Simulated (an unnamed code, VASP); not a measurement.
## Ti3Si13O32 (amorphous 81SiO2-19TiO2 (mol %)) in two plane-wave programs

One calculation is typed for both programs; each brings its own data sets. How far apart do they land? The cell is taken from a series of runs on this material, whose earlier steps may have relaxed, scaled, displaced or heated it; both programs get it as it stands.

Calculated with the unnamed code; plane waves, with VASP 6.6.1 beside it; PBE.

## 1. The starting structure

The cell holds 96 atoms: 26 Si, 6 Ti and 64 O. Its edges and angles: a = 11.405 Å, b = 11.661 Å, c = 11.251 Å, α = 85.6°, β = 88.9°, γ = 91.3°. As first built, before any earlier steps moved the atoms or strained the cell (in the runner's words): 96 atoms (26 Si, 6 Ti, 64 O) placed at random at 2.42 g/cm^3, melted at 5000 K for 10 ps at fixed volume with the Morse and Coulomb pair potential with partial charges (Pedone, Malavasi, Menziani, Cormack and Segre, J. Phys. Chem. B 110, 11780 (2006)). Quenched from 5000 K to 300 K at 50 K/ps and fixed volume, held 5 ps, then minimised at fixed cell.

## 2. VASP: single point, PBE

With cell and atoms fixed, the geometry can't cause a difference; cores, projectors, grids and the points listed under the comparison can.

Lines of VASP's logs that name or quote its potential files are left out.

INCAR

```
SYSTEM = Ti3Si13O32
PREC = Accurate
ENCUT = 600
EDIFF = 1E-06
NELM = 120
ISMEAR = -1
SIGMA = 0.025
LREAL = Auto
ALGO = Normal
GGA = PE
NBANDS = 352
LASPH = .TRUE.
LORBIT = 11
LWAVE = .FALSE.
LCHARG = .FALSE.
ISIF = 2
GGA_COMPAT = .FALSE.
EFERMI = MIDGAP
NCORE = 2
```

POSCAR

```
Ti3Si13O32
1.0
   11.4034000000     -0.1366600000      0.1154400000
   -0.1366600000     11.6520500000      0.4442000000
    0.1154400000      0.4442000000     11.2418200000
Si Ti O
26 6 64
Direct
    0.2810200000      0.6147000000      0.7755500000
    0.9425100000      0.4504700000      0.6849400000
    0.6752100000      0.8553900000      0.2501500000
    0.7487900000      0.2437000000      0.7021400000
    0.0627500000      0.5107900000      0.9194800000
    0.4343200000      0.7672600000      0.6098500000
    0.7550900000      0.4018800000      0.1784700000
    0.1512200000      0.2957000000      0.0781500000
    0.5458200000      0.5227400000      0.5777200000
    0.9948000000      0.3772700000      0.2846400000
    0.3560600000      0.0494100000      0.7803100000
    0.2474500000      0.9054500000      0.2475100000
    0.7913400000      0.6241000000      0.5487100000
    0.9329500000      0.5882900000      0.1565800000
    0.6787400000      0.2565700000      0.9722800000
    0.6697900000      0.7785700000      0.7092600000
    0.1305600000      0.7597500000      0.4530100000
    0.8861700000      0.7490500000      0.3321100000
    0.1863300000      0.4999000000      0.5669800000
    0.5142200000      0.1553600000      0.5767600000
    0.3280600000      0.3062700000      0.4424200000
    0.0848100000      0.1936100000      0.4253700000
    0.5098800000      0.4379900000      0.3161800000
    0.4595000000      0.9572000000      0.4013000000
    0.8022900000      0.0212600000      0.0661300000
    0.0385500000      0.0796200000      0.1852800000
    0.5399100000      0.5474300000      0.8505300000
    0.8561900000      0.9809300000      0.7925400000
    0.4014100000      0.1825100000      0.0098600000
    0.1122600000      0.9816300000      0.6285100000
[... 60 atom lines left out ...]
    0.1326000000      0.9777400000      0.2063500000
    0.7496600000      0.7471500000      0.5941800000
    0.4476200000      0.0391300000      0.0635600000
    0.6962500000      0.2837000000      0.8288700000
    0.3891100000      0.5907000000      0.8667200000
    0.0203700000      0.3193700000      0.4183500000
```

KPOINTS

```
Automatic mesh
0
Gamma
1 1 1
0 0 0
```

PAW data sets: Si, Ti_sv and O (PBE family, release 64).

Command:

```console
$ mpirun -np 8 vasp_gam
```

Numbers of over 12 decimals in the logs are rounded to 6 here.

Output:

```text
[banner, memory and clock lines left out]
running    8 mpi-ranks, on    1 nodes
[...]
LDA part: xc-table for (Slater+PW92), standard interpolation
 POSCAR, INCAR and KPOINTS ok, starting setup
[...]
entering main loop
       N       E                     dE             d eps       ncg     rms          rms(c)
DAV:   1     0.698799675076E+04    0.69880E+04   -0.34653E+05   712   0.180E+03
DAV:   2     0.379287818250E+02   -0.69501E+04   -0.65767E+04   840   0.452E+02
DAV:   3    -0.849573104933E+03   -0.88750E+03   -0.87934E+03   808   0.178E+02
DAV:   4    -0.901651211629E+03   -0.52078E+02   -0.51910E+02  1032   0.424E+01
[...]
DAV:  19    -0.770498162061E+03    0.20337E-05   -0.25438E-05   840   0.139E-02    0.699E-03
DAV:  20    -0.770498160794E+03    0.12672E-05   -0.31962E-06   624   0.593E-03    0.521E-03
DAV:  21    -0.770498160196E+03    0.59825E-06   -0.13398E-06   528   0.448E-03
   1 F= -.77049816E+03 E0= -.77049816E+03  d E =0.000000E+00
```

Parts of OUTCAR (step 2):

```text
  Total       -0.0812594     -0.3578382      0.0676141      0.2160674     -0.3594420     -0.0439349
  in kB       -0.0873124     -0.3844936      0.0726507      0.2321623     -0.3862168     -0.0472076
  external PRESSURE =      -0.1330518 kB  Pullay stress =       0.0000000 kB

 POSITION                                       TOTAL-FORCE (eV/Angst)
 -----------------------------------------------------------------------------------
      3.21011      7.46861      9.02408        -0.031249      0.018127      0.009286
     10.76533      5.42435      8.00887        -0.009139     -0.036865     -0.004268
[...]
3.09906      6.29650      7.90084         0.005384      0.009228      0.008982
     10.47821      8.34709      2.62860         0.004074      0.013248      0.001028
     10.25300      6.85249      7.40553        -0.002035      0.005972     -0.003280
      1.80711      7.42631      9.88385         0.000683     -0.009707     -0.006430
      5.48381      7.73747      6.65399         0.008098     -0.009641      0.014166
     10.33556      0.38987      1.93352         0.005528     -0.000649     -0.010639
      9.83107      3.88406      3.00416         0.006662      0.004321      0.002187
     -0.06108      6.70667      0.58639        -0.003561     -0.017341      0.007880
      0.87833      2.02909      0.90499        -0.001987      0.000292     -0.001887
      2.95908      5.08002      5.61686         0.009129     -0.020510     -0.002334
      6.37115     10.60458      4.12539         0.008977     -0.008936     -0.003424
[...]
-----------------------------------------------------------------------------------
    total drift:                               -0.000528      0.010634      0.007937

  FREE ENERGIE OF THE ION-ELECTRON SYSTEM (eV)
  ---------------------------------------------------
  free  energy   TOTEN  =      -770.4981601957 eV

  energy  without entropy=     -770.4981601957  energy(sigma->0) =     -770.49816020

[... 3 further parts left out ...]
[key lines of the parts left out:]
E-fermi :   1.5956
```

This run has no spin polarisation, so a moment on Ti, if there is one, isn't seen.

## 3. The unnamed code: single point, PBE

The unnamed code runs on its default PAW (the set named soft_2) files.

The same cell, functional, mesh and smearing now go to the unnamed code, which takes its cutoff from its data sets.

input.yaml

```yaml
crystal:
  lattice:
    - [11.4034, -0.13666, 0.11544]
    - [-0.13666, 11.65205, 0.4442]
    - [0.11544, 0.4442, 11.24182]
  atoms:
    - { symbol: Si, position: [0.28102, 0.6147, 0.77555] }
    - { symbol: Si, position: [0.94251, 0.45047, 0.68494] }
    - { symbol: Si, position: [0.67521, 0.85539, 0.25015] }
    - { symbol: Si, position: [0.74879, 0.2437, 0.70214] }
    - { symbol: Si, position: [0.06275, 0.51079, 0.91948] }
    - { symbol: Si, position: [0.43432, 0.76726, 0.60985] }
    - { symbol: Si, position: [0.75509, 0.40188, 0.17847] }
    - { symbol: Si, position: [0.15122, 0.2957, 0.07815] }
    - { symbol: Si, position: [0.54582, 0.52274, 0.57772] }
    - { symbol: Si, position: [0.9948, 0.37727, 0.28464] }
    - { symbol: Si, position: [0.35606, 0.04941, 0.78031] }
    - { symbol: Si, position: [0.24745, 0.90545, 0.24751] }
    - { symbol: Si, position: [0.79134, 0.6241, 0.54871] }
    - { symbol: Si, position: [0.93295, 0.58829, 0.15658] }
    - { symbol: Si, position: [0.67874, 0.25657, 0.97228] }
    - { symbol: Si, position: [0.66979, 0.77857, 0.70926] }
    - { symbol: Si, position: [0.13056, 0.75975, 0.45301] }
    - { symbol: Si, position: [0.88617, 0.74905, 0.33211] }
    - { symbol: Si, position: [0.18633, 0.4999, 0.56698] }
    - { symbol: Si, position: [0.51422, 0.15536, 0.57676] }
    - { symbol: Si, position: [0.32806, 0.30627, 0.44242] }
    - { symbol: Si, position: [0.08481, 0.19361, 0.42537] }
    - { symbol: Si, position: [0.50988, 0.43799, 0.31618] }
    - { symbol: Si, position: [0.4595, 0.9572, 0.4013] }
    - { symbol: Si, position: [0.80229, 0.02126, 0.06613] }
    - { symbol: Si, position: [0.03855, 0.07962, 0.18528] }
    - { symbol: Ti, position: [0.53991, 0.54743, 0.85053] }
    - { symbol: Ti, position: [0.85619, 0.98093, 0.79254] }
    - { symbol: Ti, position: [0.40141, 0.18251, 0.00986] }
    - { symbol: Ti, position: [0.11226, 0.98163, 0.62851] }
[... 60 atom lines left out ...]
    - { symbol: O, position: [0.1326, 0.97774, 0.20635] }
    - { symbol: O, position: [0.74966, 0.74715, 0.59418] }
    - { symbol: O, position: [0.44762, 0.03913, 0.06356] }
    - { symbol: O, position: [0.69625, 0.2837, 0.82887] }
    - { symbol: O, position: [0.38911, 0.5907, 0.86672] }
    - { symbol: O, position: [0.02037, 0.31937, 0.41835] }
kpoints:
  mp_grid: { grid: [1, 1, 1] }
hamiltonian:
  xc: pbe
scf:
  occupations: { method: fermi_dirac, width: 0.025 }
output:
  forces: true
  stress: true
  populations: true
  dos:
    method: { smearing: { sigma: 0.08 } }
    de: 0.05
    projected: { site_lists: { O: [O], Si: [Si], Ti: [Ti] } }
  eigenvalues: true
  write_density: true
  write_potential: true
  volumetric_format: npy
```

Command:

```console
$ dft run input.yaml --threads 4 --pin off --max-ram 8192MiB --backend cpu --events-out ev --progress --plain --runs-dir out
```

Output:

```text
Engine: dft, aarch64-unknown-linux-gnu
Pseudopotentials: kind: paw
Pseudopotential: Si, paw, valence charge 4, recommended cutoff 420 eV (normal), Si.paw
Pseudopotential: Ti, paw, valence charge 12, recommended cutoff 420 eV (normal), Ti.paw
Pseudopotential: O, paw, valence charge 6, recommended cutoff 420 eV (normal), O.paw
Functional definition: PBE
  parameter kappa = 0.804
  parameter beta = 0.066725
  exchange = pbe_x(kappa = kappa, mu = beta*pi^2/3)
  correlation = pbe_c(beta = beta)
Crystal: 96 atoms, lattice volume = 1491.105 Å³
Basis set: ecut = 420 eV, 29085 PW (Γ), exchange–correlation on 160×160×160 points (8 copies of the dense FFT grid, shifted against one another)
Bands: 376, of which v1, the nominal top of the filled ones, is band 280 counted from 1 (279 counted from 0)
Symmetry: 1 space group operations
Space group: P1 (ITA 1), of the structure as read, at distance tolerance 1.1e-4 Å
k-points: 1
Non-local potential: Si, projectors of the file, l = 0: 2, l = 1: 2, l = 2: 2
Non-local potential: Ti, projectors of the file, l = 0: 3, l = 1: 2, l = 2: 3, l = 3: 1
Non-local potential: O, projectors of the file, l = 0: 2, l = 1: 2, l = 2: 1
PAW form: soft (Blöchl's): semilocal exchange-correlation on the pseudo side does not see the compensation charge
PAW one-centre angular grid: Si, 110 points (default); XC on 64 Gauss nodes
PAW one-centre angular grid: Ti, 590 points (default); XC on 64 Gauss nodes
PAW one-centre angular grid: O, 110 points (default); XC on 64 Gauss nodes
Initial density: superposition of atomic densities (neutral atoms: chi_scale 0, normalization atom), corrected by the library's trained network
Initial wavefunctions: pseudopotential atomic-orbital guess
Functional: x = pbe(κ = 0.804, μ = 0.219515), c = pbe(β = 0.066725)
SCF iter   1: F=—  HF=-67950.683437 eV  |F-HF|=—  |Δ(HF+E_count)|=         —  Δρ=2.52e-3  dr2=1.38e-1  ethr=1.77e-3  ⟨swp⟩=5.0  Hψ=1520  notcnv=0  defer=67
preconditioner: auto → Resta (q_TF=auto, 2.317 Å⁻¹)  ε∞=3.3  [insulator: Δε(μ)=3.761 eV  Ē_g=14.373 eV  σ=0.025 eV  W_gap=1.00  n_scr=306 (ndim 8)  ℏωp=21.8 eV  f_vac=0.253  D(μ)=0.00/eV (n_scr^D=0)  ε∞_Penn≈3.3  vacuum switching on, ρ_ref=1.5e-2 e/Å³]
SCF iter   2: F=—  HF=-67950.693904 eV  |F-HF|=—  |Δ(HF+E_count)|=   1.05e-2  Δρ=1.61e-3  dr2=3.20e-2  ethr=2.46e-5  ⟨swp⟩=2.0  Hψ=634  notcnv=0  defer=91
SCF iter   3: F=—  HF=-67950.694410 eV  |F-HF|=—  |Δ(HF+E_count)|=   5.06e-4  Δρ=8.56e-4  dr2=1.28e-2  ethr=5.72e-6  ⟨swp⟩=2.0  Hψ=557  notcnv=0  defer=91
SCF iter   4: F=—  HF=-67950.694043 eV  |F-HF|=—  |Δ(HF+E_count)|=   3.68e-4  Δρ=3.55e-4  dr2=2.05e-3  ethr=2.29e-6  ⟨swp⟩=2.0  Hψ=486  notcnv=0  defer=91
SCF iter   5: F=—  HF=-67950.693917 eV  |F-HF|=—  |Δ(HF+E_count)|=   1.26e-4  Δρ=1.49e-4  dr2=3.25e-4  ethr=3.66e-7  ⟨swp⟩=2.0  Hψ=568  notcnv=0  defer=91
SCF iter   6: F=—  HF=-67950.693996 eV  |F-HF|=—  |Δ(HF+E_count)|=   7.92e-5  Δρ=6.47e-5  dr2=5.63e-5  ethr=5.81e-8  ⟨swp⟩=2.0  Hψ=559  notcnv=0  defer=91
SCF iter   7: F=—  HF=-67950.693214 eV  |F-HF|=—  |Δ(HF+E_count)|=   7.82e-4  Δρ=2.54e-5  dr2=8.63e-6  ethr=1.01e-8  ⟨swp⟩=3.0  Hψ=641  notcnv=0  defer=91
SCF iter   8: F=—  HF=-67950.693217 eV  |F-HF|=—  |Δ(HF+E_count)|=   2.86e-6  Δρ=1.18e-5  dr2=1.91e-6  ethr=1.54e-9  ⟨swp⟩=2.0  Hψ=565  notcnv=0  defer=91
SCF iter   9: F=—  HF=-67950.693218 eV  |F-HF|=—  |Δ(HF+E_count)|=   3.23e-7  Δρ=4.71e-6  dr2=3.08e-7  ethr=3.41e-10  ⟨swp⟩=2.0  Hψ=563  notcnv=0  defer=91
SCF iter  10: F=—  HF=-67950.693218 eV  |F-HF|=—  |Δ(HF+E_count)|=   1.57e-7  Δρ=2.72e-6  dr2=1.06e-7  ethr=1.79e-11  ⟨swp⟩=20.0  Hψ=3251  notcnv=0
SCF iter  11: F=-67950.693218 eV  HF=-67950.693218 eV  |F-HF|=2.84e-9  |Δ(HF+E_count)|=   7.89e-9  Δρ=8.24e-7  dr2=8.77e-9  ethr=1.79e-11  ⟨swp⟩=8.0  Hψ=1971  notcnv=0
SCF 1 converged in 11 iterations: F = -67950.693218 eV  dr2 = 8.77e-9
  greatest PAW one-centre occupation: 0.999 electrons in one spin orbital (limit 2), on the Ti atom at site 27 (counted from 0), in its partial waves of l = 0
[...]
atom  48  O     -0.00016932     0.00002441    -0.00070725
  atom  49  O     -0.00557684     0.00289611    -0.00127522
  atom  50  O     -0.00071029    -0.00297618    -0.00311306
  atom  51  O      0.00341793     0.00365084    -0.00041531
  atom  52  O     -0.00259668    -0.00335226    -0.00749666
  atom  53  O      0.00545194    -0.00113760    -0.00097751
  atom  54  O     -0.00032092    -0.00081851    -0.00161655
  atom  55  O     -0.00884542    -0.00005206     0.00688405
  atom  56  O     -0.00174375    -0.00095294    -0.00296563
  atom  57  O      0.00063859     0.00052822    -0.00224826
  atom  58  O     -0.00474970     0.00119606    -0.00370109
  atom  59  O     -0.00118848     0.00113162    -0.00068208
  atom  60  O      0.00015258    -0.00112175     0.00092388
  atom  61  O      0.00162747     0.00252919    -0.00619859
  atom  62  O      0.00196077     0.00295707     0.00119598
  atom  63  O     -0.00012000    -0.00100022     0.00190128
  atom  64  O     -0.00322246    -0.00211614     0.00419237
  atom  65  O      0.00242665     0.00199016     0.00376480
  atom  66  O     -0.00031281     0.00262836    -0.00227545
  atom  67  O      0.00157895    -0.00138438     0.00370496
  atom  68  O      0.00130465     0.00112166    -0.00432627
  atom  69  O     -0.00278715    -0.00405169     0.00425178
  atom  70  O      0.00242492    -0.00181568    -0.00354488
  atom  71  O      0.00619457     0.00151237    -0.00027471
[...]
atom  89  O     -0.00171817     0.00213641     0.00038754
  atom  90  O     -0.00118351    -0.00091257     0.00075846
  atom  91  O      0.00154326    -0.00033079    -0.00226269
  atom  92  O      0.00465915    -0.00359655    -0.00318548
  atom  93  O      0.00256148    -0.00412190     0.00109244
  atom  94  O     -0.00025304    -0.00222462    -0.00274475
  atom  95  O     -0.00048868    -0.00002089    -0.00011141
  atom  96  O      0.00035616    -0.00343386    -0.00214334
  max |Σ_I F_I| component: 3.49e-5 eV/Å
--- Stress (GPa, compression-positive) ---
        0.010299       0.009073      -0.004924
        0.009074      -0.011958      -0.019879
       -0.004924      -0.019879       0.010502
  P = ⅓ Tr σ = 0.0029 GPa (0.029 kbar)
--- Band table (eV) ---
  k-point 0: bands = [... 276 lower, 1.1077, 1.1523, 1.1888, 1.2653, 4.9410, 4.9757, 5.1234, 5.2288, ... 92 higher]
--- Löwdin populations: 96 sites ---
  site symbol       q [e]
     0     Si      2.2421
     1     Si      2.2073
     2     Si      2.2408
     3     Si      2.2220
     4     Si      2.2049
     5     Si      2.2399
     6     Si      2.2264
     7     Si      2.2335
     8     Si      2.2584
     9     Si      2.2389
    10     Si      2.2770
    11     Si      2.2397
    12     Si      2.2207
    13     Si      2.2238
    14     Si      2.2348
    15     Si      2.2537
    16     Si      2.2319
    17     Si      2.2251
    18     Si      2.2149
    19     Si      2.2130
    20     Si      2.2181
    21     Si      2.2390
    22     Si      2.2360
    23     Si      2.2129
[...]
88      O      6.6723
    89      O      6.7895
    90      O      6.7891
    91      O      6.7888
    92      O      6.6242
    93      O      6.7944
    94      O      6.6807
    95      O      6.7674
  spilling = 0.011235 (of n_electrons = 560.000000)
```

Elapsed: 35 s, on 4 threads of Arm Neoverse V1, shared host; peak memory 1.9 GiB.

## 4. Differences

Known differences besides the potentials themselves: the cutoff is 420 eV in the unnamed code and 600 eV in VASP (PREC = Accurate, projectors in real space). Total energies have different zeros and are not compared.

The two programs side by side:

```tsv
quantity	unnamed code	VASP	difference
pressure (GPa)	0.00	-0.01	+0.02
gap on the k mesh (eV)	3.676	3.650	+0.026
```

The largest component of a force difference here is 73 meV/Å. A gap on the mesh is an upper bound, since the band edges may lie between its points.

## 5. Summary of results

```json
{
  "r.m.s. force difference (single point, PBE)": "18 meV/Å"
}
```

The r.m.s. force difference is 18 meV/Å (single point, PBE), beyond the 12 meV/Å picked in this series as the mark of a large difference. What causes the difference of the single point, PBE pair stays open here. Such differences can come from data sets, numerical settings and the points named under the comparisons, not from the functional's error against experiment.

[Lines on the potential files, build, host, timing and source positions are cut from VASP's logs without a mark.]

[Logs are printed without paths, hosts, clocks, repeated set-up lines and the standing remarks that a program may print on its own settings, such as how far it seeks lower states.]

[Hosts, paths, dates, database ids (printed as entryN), source tags and the programs' standing remarks are cut or masked in the printed files.]

[VASP runs that did not converge can be left out without a line of their own.]
